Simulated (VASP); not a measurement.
# Cs2CuAuCl6 (Fm-3m) in VASP: notebook, part 2 of 2

VASP 6.6.1. Earlier steps stand in the parts before.

### 3 Single point, PBEsol

Contents of INCAR:

```
PREC = Accurate ; ENCUT = 520
EDIFF = 1E-7 ; ISMEAR = 1
SIGMA = 0.1 ; LREAL = False
LASPH = True ; NELM = 60
ALGO = Normal ; ISIF = 2
LWAVE = False ; LCHARG = True
GGA = PS ; LELF = True
LVHAR = True ; NBANDS = 52
```

Contents of KPOINTS:

```
regular mesh
0
Gamma
  4 4 4
```

Contents of POSCAR:

```
Cs2CuAuCl6
1.0
    0.0000000000      5.0908720000      5.0908720000
    5.0908720000      0.0000000000      5.0908720000
    5.0908720000      5.0908720000      0.0000000000
Cs Cu Au Cl
2 1 1 6
Direct
    0.7500000000      0.7500000000      0.7500000000
    0.2500000000      0.2500000000      0.2500000000
    0.5000000000      0.5000000000      0.5000000000
    0.0000000000      0.0000000000      0.0000000000
    0.7428260000      0.2571740000      0.2571740000
    0.2571740000      0.2571740000      0.7428260000
    0.2571740000      0.7428260000      0.7428260000
    0.2571740000      0.7428260000      0.2571740000
    0.7428260000      0.2571740000      0.7428260000
    0.7428260000      0.7428260000      0.2571740000
```

Potentials or basis: VASP PAW PBE potentials, release 64 (Cs_sv, Cu, Au, Cl).

Launch:

```bash
$ cat potpaw_PBE.64/Cs_sv/POTCAR potpaw_PBE.64/Cu/POTCAR potpaw_PBE.64/Au/POTCAR potpaw_PBE.64/Cl/POTCAR > POTCAR
$ mpirun -np 1 vasp_std > vasp.out
```

OUTCAR:

```text
PREC = Accurate
   ENCUT = 520
   EDIFF = 1E-7
   ISMEAR = 1
   LREAL = False
   LASPH = True
   NELM = 60
   ISIF = 2
   GGA = PS

 ion  position               nearest neighbor table
   1  0.750  0.750  0.750-
   2  0.250  0.250  0.250-
   3  0.500  0.500  0.500-   5 2.47   6 2.47   7 2.47   8 2.47   9 2.47  10 2.47
   4  0.000  0.000  0.000-   5 2.62   6 2.62   7 2.62   8 2.62   9 2.62  10 2.62
   5  0.743  0.257  0.257-   3 2.47   4 2.62
   6  0.257  0.257  0.743-   3 2.47   4 2.62
   7  0.257  0.743  0.743-   3 2.47   4 2.62
   8  0.257  0.743  0.257-   3 2.47   4 2.62
   9  0.743  0.257  0.743-   3 2.47   4 2.62
  10  0.743  0.743  0.257-   3 2.47   4 2.62

  LATTYP: Found a face centered cubic cell.
 ALAT       =    10.1817440000

  Lattice vectors:

 A1 = (   0.0000000000,   5.0908720000,   5.0908720000)
 A2 = (   5.0908720000,   0.0000000000,   5.0908720000)
 A3 = (   5.0908720000,   5.0908720000,   0.0000000000)

Analysis of symmetry for initial positions (statically):
=====================================================================
 Subroutine PRICEL returns:
 Original cell was already a primitive cell.

 Routine SETGRP: Setting up the symmetry group for a
 face centered cubic supercell.

 Subroutine GETGRP returns: Found 48 space group operations
 (whereof 48 operations were pure point group operations)
 out of a pool of 48 trial point group operations.

The static configuration has the point symmetry O_h .

Analysis of symmetry for dynamics (positions and initial velocities):
=====================================================================
[... 131 lines left out ...]
  Fermi-wavevector in a.u.,A,eV,Ry     =   1.108861  2.095444 16.729365  1.229574
  Thomas-Fermi vector in A             =   2.245394
   LORBIT       =      0    0 simple, 1 ext, 2 COOP (PROOUT), +10 PAW based schemes
   GGA     = PS    functional components
   LHFCALC =     F    Hartree Fock is set to
   AEXX    =    0.0000 exact exchange contribution
   IVDW    =     0    specifies the selected vdW correction
   LEPSILON=     F    determine dielectric tensor
   LRPA    =     F    only Hartree local field effects (RPA)
 non-spin polarized calculation
 Methfessel and Paxton  Order N= 1 SIGMA  =   0.10
  energy-cutoff  :      520.00
  volume of cell :      263.88
 maximum number of plane-waves:      7132
 NGX is ok and might be reduce to    54
   NGX = 27   NGY = 27   NGZ = 27

 number of electron      82.0000022 magnetization

 Free energy of the ion-electron system (eV)
  ---------------------------------------------------
  ext. energy  EPLUGINS =         0.00000000
  ---------------------------------------------------
  free energy    TOTEN  =       -32.66216927 eV

  energy without entropy =      -32.66146154  energy(sigma->0) =      -32.66193336

 E-fermi :   1.5481     XC(G=0):  -9.1664

 val. band max:        1.5188211173   @ k =  -0.2500   0.5000   0.2500
 cond. band min:       1.6205911470   @ k =  -0.2500   0.2500   0.0000
 fundamental gap:      0.1017700297
 Fermi energy:         1.5480887233

 k-point     1 :       0.0000    0.0000    0.0000
  band No.  band energies     occupation
      1     -18.0508      2.00000
      2     -18.0178      2.00000
      3     -13.0608      2.00000
      4     -12.5034      2.00000
      5     -12.5034      2.00000
      6     -12.5034      2.00000
[... 429 lines left out ...]
     51       9.2433      0.00000
     52       9.2948      0.00000

------------------------ aborting loop because EDIFF is reached ----------------------------------------

  FORCE on cell =-STRESS in cart. coord.  units (eV):
  Direction    XX          YY          ZZ          XY          YZ          ZX
  --------------------------------------------------------------------------------------
  -------------------------------------------------------------------------------------
  Total       -4.7244871     -4.7244871     -4.7244871      0.0000000     -0.0000000      0.0000000
  in kB      -28.6852556    -28.6852556    -28.6852556      0.0000000     -0.0000000      0.0000000
  external PRESSURE =     -28.6852556 kB  Pullay stress =       0.0000000 kB

 VOLUME and BASIS-vectors are now :
 -----------------------------------------------------------------------------
  energy-cutoff  :      520.00
  volume of cell :      263.88
      direct lattice vectors                 reciprocal lattice vectors
     0.000000000  5.090872000  5.090872000    -0.098215001  0.098215001  0.098215001
     5.090872000  0.000000000  5.090872000     0.098215001 -0.098215001  0.098215001
     5.090872000  5.090872000  0.000000000     0.098215001  0.098215001 -0.098215001

 POSITION                                       TOTAL-FORCE (eV/Angst)
 -----------------------------------------------------------------------------------
      7.63631      7.63631      7.63631         0.000000      0.000000      0.000000
      2.54544      2.54544      2.54544         0.000000     -0.000000     -0.000000
      5.09087      5.09087      5.09087         0.000000     -0.000000     -0.000000
      0.00000      0.00000      0.00000         0.000000      0.000000     -0.000000
      2.61848      5.09087      5.09087        -0.065316      0.000000      0.000000
      5.09087      5.09087      2.61848         0.000000      0.000000     -0.065316
      7.56326      5.09087      5.09087         0.065316      0.000000      0.000000
      5.09087      2.61848      5.09087         0.000000     -0.065316      0.000000
      5.09087      7.56326      5.09087         0.000000      0.065316      0.000000
      5.09087      5.09087      7.56326         0.000000      0.000000      0.065316
 -----------------------------------------------------------------------------------
    total drift:                                0.000000      0.000000     -0.000000

  FREE ENERGIE OF THE ION-ELECTRON SYSTEM (eV)
  ---------------------------------------------------
  free  energy   TOTEN  =       -32.6621692693 eV

  energy  without entropy=      -32.6614615380  energy(sigma->0) =      -32.66193336
```

Wall time 2.6 min (1 thread of Intel Xeon Platinum 8559C (Emerald Rapids), shared host); peak memory 0.46 GiB.

Results:

| Property | Result |
| --- | --- |
| Free energy | -32.6622 eV |
| Pressure | -2.9 GPa |
| Largest force | 0.065 eV/Å |
| Band gap on the k mesh | none (metal or under the smearing width) |

Forces in eV/Å, atoms in the order of the input:
```
Cs   0.000  0.000  0.000
Cs   0.000  0.000  0.000
Cu   0.000  0.000  0.000
Au   0.000  0.000  0.000
Cl  -0.065  0.000  0.000
Cl   0.000  0.000 -0.065
Cl   0.065  0.000  0.000
Cl   0.000 -0.065  0.000
Cl   0.000  0.065  0.000
Cl   0.000  0.000  0.065
```

Levels at points of the mesh, in eV from the Fermi level:
```csv
k point,band 38,band 39,band 40,band 41,band 42,band 43,band 44,band 45
"(0.00, 0.00, 0.00)",-1.08,-1.08,-1.08,0.76,0.76,1.16,5.26,5.31
"(0.50, 0.00, 0.00)",-1.39,-0.60,-0.60,-0.36,-0.36,3.06,4.42,6.49
"(0.50, 0.50, 0.00)",-1.31,-1.16,-1.16,-1.10,0.76,3.85,6.39,6.56
```

Caveat: the PAW data sets were made with another functional, which shifts forces and pressure a little; the run has no spin polarisation; semilocal functionals often make such compounds metallic where correlation or magnetic order opens a gap, which also shifts bond lengths.
